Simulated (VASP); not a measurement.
# MoPd in VASP: a series of runs

MoPd is run at these levels: PBEsol; tasks: single point, molecular dynamics.

Everything below comes from runs of VASP 6.6.1. Logs are shortened: lines on timing, memory, paths and dates and some standing lists are left out, and cuts for length are marked.

**1. The cell of the first run**

The typed cell holds 8 atoms: a = 5.588 Å, b = 5.588 Å, c = 4.566 Å, α = 90.00°, β = 90.00°, γ = 120.00°.

**2. Single point, PBEsol**

INCAR reads:

```
SYSTEM = MoPd
PREC = Accurate
ENCUT = 400
EDIFF = 1E-6
ISMEAR = 1
SIGMA = 0.1
LREAL = .False.
LASPH = .True.
NELM = 120
ALGO = Normal
ISIF = 2
LWAVE = .False.
LCHARG = .True.
GGA = PS
LELF = .True.
LVHAR = .True.
NBANDS = 58
GGA_COMPAT = .False.
```

KPOINTS reads:

```
Automatic mesh
0
Gamma
  2 2 2
  0 0 0
```

POSCAR reads:

```
MoPd
1.0
    5.5877920000      0.0000000000      0.0000000000
   -2.7938960000      4.8391698231      0.0000000000
    0.0000000000      0.0000000000      4.5663710000
Mo Pd
4 4
Direct
    0.3303843500      0.1650967065      0.5014971407
    0.3270517686      0.6635824155      0.5011782880
    0.8354512626      0.1679281839      0.5041710365
    0.8317602391      0.6670206085      0.4929222790
    0.1696070692      0.3365783925      0.0096590925
    0.1718537384      0.8377802698     -0.0011124808
    0.6715003304      0.3319623115     -0.0075101213
    0.6621933291      0.8316907956     -0.0021119616
```

Potentials or basis: VASP PAW PBE potentials, release 64 (Mo_sv, Pd).

The run is started by

```sh
$ cat potpaw_PBE.64/Mo_sv/POTCAR potpaw_PBE.64/Pd/POTCAR > POTCAR
$ mpirun -np 1 vasp_std > vasp.out
```

OUTCAR:

```text
SYSTEM = MoPd
   PREC = Accurate
   ENCUT = 400
   EDIFF = 1E-6
   ISMEAR = 1
   LREAL = .False.
   LASPH = .True.
   NELM = 120
   ISIF = 2
   GGA = PS

 ion  position               nearest neighbor table
   1  0.330  0.165  0.501-   5 2.76   6 2.77   3 2.77   7 2.78   4 2.78   6 2.79   2 2.79   2 2.79
                             4 2.80   3 2.81   5 2.82   7 2.85
   2  0.327  0.664  0.501-   5 2.75   3 2.76   6 2.78   4 2.78   8 2.79   1 2.79   6 2.79   1 2.79
                             5 2.81   4 2.81   8 2.81   3 2.83
   3  0.835  0.168  0.504-   7 2.74   2 2.76   1 2.77   5 2.78   8 2.78   4 2.79   4 2.80   1 2.81
                             5 2.82   7 2.82   8 2.83   2 2.83
   4  0.832  0.667  0.493-   2 2.78   8 2.78   1 2.78   3 2.79   6 2.79   7 2.80   3 2.80   7 2.80
                             1 2.80   2 2.81   8 2.82   6 2.84
   5  0.170  0.337  0.010-   2 2.75   8 2.76   1 2.76   7 2.77   3 2.78   6 2.79   6 2.79   2 2.81
                             3 2.82   7 2.82   1 2.82   8 2.83
   6  0.172  0.838  0.999-   8 2.76   1 2.77   2 2.78   7 2.78   1 2.79   4 2.79   2 2.79   5 2.79
                             5 2.79   7 2.81   8 2.83   4 2.84
   7  0.672  0.332  0.992-   3 2.74   8 2.77   5 2.77   6 2.78   1 2.78   4 2.80   4 2.80   6 2.81
                             5 2.82   8 2.82   3 2.82   1 2.85
   8  0.662  0.832  0.998-   6 2.76   5 2.76   7 2.77   4 2.78   3 2.78   2 2.79   2 2.81   4 2.82
                             7 2.82   3 2.83   5 2.83   6 2.83

  LATTYP: Found a hexagonal cell.
 ALAT       =     5.5877920000
 C/A-ratio  =     0.8172048995

  Lattice vectors:

 A1 = (   5.5877920000,   0.0000000000,   0.0000000000)
 A2 = (  -2.7938960000,   4.8391698231,   0.0000000000)
 A3 = (   0.0000000000,   0.0000000000,   4.5663710000)

Analysis of symmetry for initial positions (statically):
=====================================================================
 Subroutine PRICEL returns:
 Original cell was already a primitive cell.

 Routine SETGRP: Setting up the symmetry group for a
 hexagonal supercell.

 Subroutine GETGRP returns: Found  1 space group operations
 (whereof  1 operations were pure point group operations)
 out of a pool of 24 trial point group operations.

The static configuration has the point symmetry C_1 .

Analysis of symmetry for dynamics (positions and initial velocities):
=====================================================================
 Subroutine PRICEL returns:
 Original cell was already a primitive cell.

 Routine SETGRP: Setting up the symmetry group for a
 hexagonal supercell.

 Subroutine GETGRP returns: Found  1 space group operations
 (whereof  1 operations were pure point group operations)
 out of a pool of 24 trial point group operations.

The dynamic configuration has the point symmetry C_1 .

 Subroutine INISYM returns: Found  1 space group operations
 (whereof  1 operations are pure point group operations),
 and found     1 'primitive' translations

----------------------------------------------------------------------------------------

                                     Primitive cell

  volume of cell :     123.4759

  direct lattice vectors                    reciprocal lattice vectors
     5.587792000  0.000000000  0.000000000     0.178961565  0.103323508  0.000000000
    -2.793896000  4.839169823  0.000000000     0.000000000  0.206647015  0.000000000
     0.000000000  0.000000000  4.566371000     0.000000000  0.000000000  0.218992281

  length of vectors
     5.587792000  5.587792000  4.566371000     0.206647015  0.206647015  0.218992281

  position of ions in fractional coordinates (direct lattice)
     0.330384350  0.165096707  0.501497141
     0.327051769  0.663582416  0.501178288
     0.835451263  0.167928184  0.504171036
     0.831760239  0.667020609  0.492922279
     0.169607069  0.336578393  0.009659093
     0.171853738  0.837780270  0.998887519
     0.671500330  0.331962311  0.992489879
     0.662193329  0.831690796  0.997888038

  ion indices of the primitive-cell ions
   primitive index   ion index
                 1           1
                 2           2
                 3           3
                 4           4
                 5           5
                 6           6
                 7           7
                 8           8

----------------------------------------------------------------------------------------

 KPOINTS: Automatic mesh

Automatic generation of k-mesh.
 Grid dimensions read from file:
 generate k-points for:    2    2    2

 Generating k-lattice:

  Cartesian coordinates                     Fractional coordinates (reciprocal lattice)
     0.089480782  0.051661754  0.000000000     0.500000000  0.000000000  0.000000000
     0.000000000  0.103323508  0.000000000     0.000000000  0.500000000  0.000000000
     0.000000000  0.000000000  0.109496140     0.000000000  0.000000000  0.500000000

  Length of vectors
     0.103323508  0.103323508  0.109496140

  Shift w.r.t. Gamma in fractional coordinates (k-lattice)
     0.000000000  0.000000000  0.000000000

 Subroutine IBZKPT returns following result:
 ===========================================

 Found      8 irreducible k-points:

 Following reciprocal coordinates:
            Coordinates               Weight
  0.000000  0.000000  0.000000      1.000000
  0.500000  0.000000  0.000000      1.000000
  0.000000  0.500000  0.000000      1.000000
  0.500000  0.500000  0.000000      1.000000
  0.000000  0.000000  0.500000      1.000000
  0.500000  0.000000  0.500000      1.000000
  0.000000  0.500000  0.500000      1.000000
  0.500000  0.500000  0.500000      1.000000
   k-points           NKPTS =      8   k-points in BZ     NKDIM =      8   number of bands    NBANDS=     58
   number of dos      NEDOS =    301   number of ions     NIONS =      8
   total plane-waves  NPLWV =  38880
   dimension x,y,z NGX =    36 NGY =   36 NGZ =   30
   dimension x,y,z NGXF=    72 NGYF=   72 NGZF=   60
   ions per type =               4   4
   NGX,Y,Z   is equivalent  to a cutoff of  10.71, 10.71, 10.92 a.u.
   NGXF,Y,Z  is equivalent  to a cutoff of  21.42, 21.42, 21.84 a.u.
 SYSTEM =  MoPd
   PREC   = accura    normal or accurate (medium, high low for compatibility)
   ISTART =      0    job   : 0-new  1-cont  2-samecut
   ICHARG =      2    charge: 1-file 2-atom 10-const
   ISPIN  =      1    spin polarized calculation?
   LNONCOLLINEAR =      F non collinear calculations
   LSORBIT =      F    spin-orbit coupling
   LASPH  =      T    aspherical Exc in radial PAW
   ENCUT  =  400.0 eV  29.40 Ry    5.42 a.u.   9.11  9.11  7.45*2*pi/ulx,y,z
   NELM   =    120;   NELMIN=  2; NELMDL= -5     # of ELM steps
   EDIFF  = 0.1E-05   stopping-criterion for ELM
   LREAL  =      F    real-space projection
   EDIFFG = 0.1E-04   stopping-criterion for IOM
   NSW    =      0    number of steps for IOM
   IBRION =     -1    ionic relax: 0-MD 1-quasi-New 2-CG
   NFREE  =      0    steps in history (QN), initial steepest desc. (CG)
   ISIF   =      2    stress and relaxation
   ISYM   =      2    0-nonsym 1-usesym 2-fastsym
   POTIM  = 0.5000    time-step for ionic-motion
   TEBEG  =    0.0;   TEEND  =   0.0 temperature during run
   PSTRESS=    0.0 pullay stress
   NELECT =      96.0000    total number of electrons
   NUPDOWN=      -1.0000    fix difference up-down
   EMIN   =  10.00;   EMAX   =-10.00  energy-range for DOS
   EFERMI =   0.00;   METHOD = LEGACY
   ISMEAR =     1;   SIGMA  =   0.10  broadening in eV -4-tet -1-fermi 0-gaus
   EFERMI_NEDOS =   21; number of points for ismear=-14 and -15
   IALGO  =     38    algorithm
   IMIX   =      4    mixing-type and parameters
     AMIX     =   0.40;   BMIX     =  1.00
     AMIX_MAG =   1.60;   BMIX_MAG =  1.00
  volume/ion in A,a.u.               =      15.43       104.16
  Fermi-wavevector in a.u.,A,eV,Ry     =   1.505351  2.844701 30.831918  2.266082
  Thomas-Fermi vector in A             =   2.616211
   LORBIT       =      0    0 simple, 1 ext, 2 COOP (PROOUT), +10 PAW based schemes
   GGA     = PS    functional components
   LHFCALC =     F    Hartree Fock is set to
   AEXX    =    0.0000 exact exchange contribution
   IVDW    =     0    specifies the selected vdW correction
   LEPSILON=     F    determine dielectric tensor
   LRPA    =     F    only Hartree local field effects (RPA)
 non-spin polarized calculation
 Methfessel and Paxton  Order N= 1 SIGMA  =   0.10
  energy-cutoff  :      400.00
  volume of cell :      123.48
 maximum number of plane-waves:      2289
   NGX = 19   NGY = 19   NGZ = 15

 number of electron      96.0000009 magnetization

 Free energy of the ion-electron system (eV)
  ---------------------------------------------------
  ext. energy  EPLUGINS =         0.00000000
  ---------------------------------------------------
  free energy    TOTEN  =       -70.94563138 eV

  energy without entropy =      -70.93453079  energy(sigma->0) =      -70.94193118

 E-fermi :  11.2420     XC(G=0): -13.3715

 val. band max:       11.2220987779   @ k =   0.0000   0.0000   0.5000
 cond. band min:      11.2452145735   @ k =   0.0000   0.0000   0.5000
 fundamental gap:      0.0231157956
 Fermi energy:        11.2420037262

 k-point     1 :       0.0000    0.0000    0.0000
  band No.  band energies     occupation
      1     -49.7002      2.00000
      2     -49.5346      2.00000
      3     -49.5283      2.00000
      4     -49.5229      2.00000
      5     -24.1993      2.00000
      6     -24.1927      2.00000
[... 50 lines left out ...]
     57      14.0380      0.00000
     58      14.0453      0.00000

 k-point     2 :       0.5000    0.0000    0.0000
  band No.  band energies     occupation
      1     -49.6239      2.00000
      2     -49.6064      2.00000
      3     -49.5338      2.00000
      4     -49.5237      2.00000
      5     -23.9996      2.00000
      6     -23.9833      2.00000
[... 50 lines left out ...]
     57      13.3641      0.00000
     58      13.4193      0.00000
[... 303 lines left out ...]
     57      13.0896     -0.00000
     58      13.1472     -0.00000

 k-point     8 :       0.5000    0.5000    0.5000
  band No.  band energies     occupation
      1     -49.6178      2.00000
      2     -49.6125      2.00000
      3     -49.5314      2.00000
      4     -49.5254      2.00000
      5     -23.9887      2.00000
      6     -23.9848      2.00000
[... 50 lines left out ...]
     57      13.0897     -0.00000
     58      13.2319     -0.00000

------------------------ aborting loop because EDIFF is reached ----------------------------------------

  FORCE on cell =-STRESS in cart. coord.  units (eV):
  Direction    XX          YY          ZZ          XY          YZ          ZX
  --------------------------------------------------------------------------------------
  -------------------------------------------------------------------------------------
  Total       -8.1013358     -7.7622702     -8.5665493     -0.4916720      0.0220128     -0.0319165
  in kB     -105.1198979   -100.7203097   -111.1563329     -6.3797518      0.2856298     -0.4141362
  external PRESSURE =    -105.6655135 kB  Pullay stress =       0.0000000 kB

 VOLUME and BASIS-vectors are now :
 -----------------------------------------------------------------------------
  energy-cutoff  :      400.00
  volume of cell :      123.48
      direct lattice vectors                 reciprocal lattice vectors
     5.587792000  0.000000000  0.000000000     0.178961565  0.103323508  0.000000000
    -2.793896000  4.839169823  0.000000000     0.000000000  0.206647015  0.000000000
     0.000000000  0.000000000  4.566371000     0.000000000  0.000000000  0.218992281

 POSITION                                       TOTAL-FORCE (eV/Angst)
 -----------------------------------------------------------------------------------
      1.38486      0.79893      2.29002         0.347722      0.109803     -0.053327
     -0.02648      3.21119      2.28857         0.193134      0.248306      0.010525
      4.19915      0.81263      2.30223        -0.147508     -0.156299     -0.219072
      2.78412      3.22783      2.25087        -0.079091     -0.064157      0.236459
      0.00736      1.62876      0.04411        -0.041913     -0.225761     -0.362425
     -1.38039      4.05416      4.56129        -0.405998     -0.145811      0.013857
      2.82474      1.60642      4.53208        -0.206156      0.215150      0.307014
      1.37654      4.02469      4.55673         0.339809      0.018769      0.066969
 -----------------------------------------------------------------------------------
    total drift:                                0.000122      0.000122     -0.000656

  FREE ENERGIE OF THE ION-ELECTRON SYSTEM (eV)
  ---------------------------------------------------
  free  energy   TOTEN  =       -70.9456313810 eV

  energy  without entropy=      -70.9345307909  energy(sigma->0) =      -70.94193118
```

Run time: 25 s. Hardware: 1 thread of Intel Xeon 6975P-C (Granite Rapids), shared host; peak memory 0.19 GiB.

What came out:

```yaml
Free_energy: -70.9456 eV
Pressure: -10.6 GPa
Largest_force: 0.432 eV/Å
Band_gap_on_the_k_mesh: zero (bands 48 and 49 overlap by 1.28 eV)
```

Forces in eV/Å, atoms in the order of the input:
```
Mo   0.348  0.110 -0.053
Mo   0.193  0.248  0.011
Mo  -0.148 -0.156 -0.219
Mo  -0.079 -0.064  0.236
Pd  -0.042 -0.226 -0.362
Pd  -0.406 -0.146  0.014
Pd  -0.206  0.215  0.307
Pd   0.340  0.019  0.067
```

Stress tensor (GPa, compression positive):
```
-10.51  -0.64  -0.04
 -0.64 -10.07   0.03
 -0.04   0.03 -11.12
```

Caveat: the k points lie up to 0.69 Å⁻¹ apart, too coarse for converged energies and pressures of a metal; the PAW data sets were made with another functional, which shifts forces and pressure a little.

**3. Single point, PBEsol**

INCAR reads:

```
SYSTEM = MoPd
ALGO = Normal ; EDIFF = 1E-6
ENCUT = 400 ; GGA = PS
GGA_COMPAT = .FALSE. ; ISIF = 2
ISMEAR = 1 ; LASPH = .TRUE.
LCHARG = .FALSE. ; LREAL = .FALSE.
LWAVE = .FALSE. ; NBANDS = 58
NELM = 120 ; PREC = Accurate
SIGMA = 0.1
```

KPOINTS reads:

```
k-points
0
G
  2 2 2
  0 0 0
```

POSCAR reads:

```
MoPd
1.0
    5.5877920000      0.0000000000      0.0000000000
   -2.7938960000      4.8391698231      0.0000000000
    0.0000000000      0.0000000000      4.5663710000
Mo Pd
4 4
Direct
    0.3277712720      0.1635943827      0.5030095014
    0.3212078198      0.6592283628      0.5024363986
    0.8370666900      0.1693325570      0.5087663705
    0.8304682882      0.6677281679      0.4866067606
    0.1727127936      0.3392703832      0.0203586174
    0.1759965351      0.8432919590     -0.0029765431
    0.6762856981      0.3315459177     -0.0163729579
    0.6583000019      0.8311388414     -0.0038652138
```

Potentials or basis: VASP PAW PBE potentials, release 64 (Mo_sv, Pd).

The run is started by

```sh
$ cat potpaw_PBE.64/Mo_sv/POTCAR potpaw_PBE.64/Pd/POTCAR > POTCAR
$ mpirun -np 1 vasp_std > vasp.out
```

Run time: 26 s. Hardware: 1 thread of Intel Xeon 6975P-C (Granite Rapids), shared host; peak memory 0.19 GiB.

Results (log left out):

| Quantity | Value |
| --- | --- |
| Free energy | -70.8229 eV |
| Pressure | -10.0 GPa |
| Largest force | 0.910 eV/Å |
| Band gap on the k mesh | zero (bands 48 and 49 overlap by 1.26 eV) |

Forces on the atoms (eV/Å):
```
Mo   0.683  0.142 -0.103
Mo   0.330  0.542  0.067
Mo  -0.248 -0.297 -0.476
Mo  -0.161 -0.074  0.403
Pd  -0.140 -0.367 -0.786
Pd  -0.673 -0.357  0.080
Pd  -0.424  0.416  0.690
Pd   0.633 -0.005  0.124
```

Stress tensor (GPa, compression positive):
```
-10.07  -1.28  -0.17
 -1.28  -9.44   0.12
 -0.17   0.12 -10.39
```

Levels at points of the mesh, in eV from the Fermi level:
```csv
k point,band 46,band 47,band 48,band 49,band 50,band 51
"(0.00, 0.00, 0.00)",-1.07,-1.03,-0.45,-0.43,0.55,2.02
"(0.50, 0.00, 0.00)",-1.16,-0.37,-0.30,0.01,0.08,0.15
"(0.00, 0.50, 0.00)",-1.28,-0.30,-0.28,0.00,0.11,0.18
"(0.50, 0.50, 0.00)",-1.27,-0.35,-0.27,0.04,0.08,0.19
"(0.00, 0.00, 0.50)",-0.02,0.02,0.83,0.85,0.87,1.14
"(0.50, 0.00, 0.50)",-0.87,-0.80,-0.64,0.34,0.43,0.69
"(0.00, 0.50, 0.50)",-0.96,-0.73,-0.64,0.37,0.47,0.81
"(0.50, 0.50, 0.50)",-0.95,-0.71,-0.65,0.37,0.46,0.77
```

Caveat: the k points lie up to 0.69 Å⁻¹ apart, too coarse for converged energies and pressures of a metal; the PAW data sets were made with another functional, which shifts forces and pressure a little.

(Part 1 of 2 ends here.)
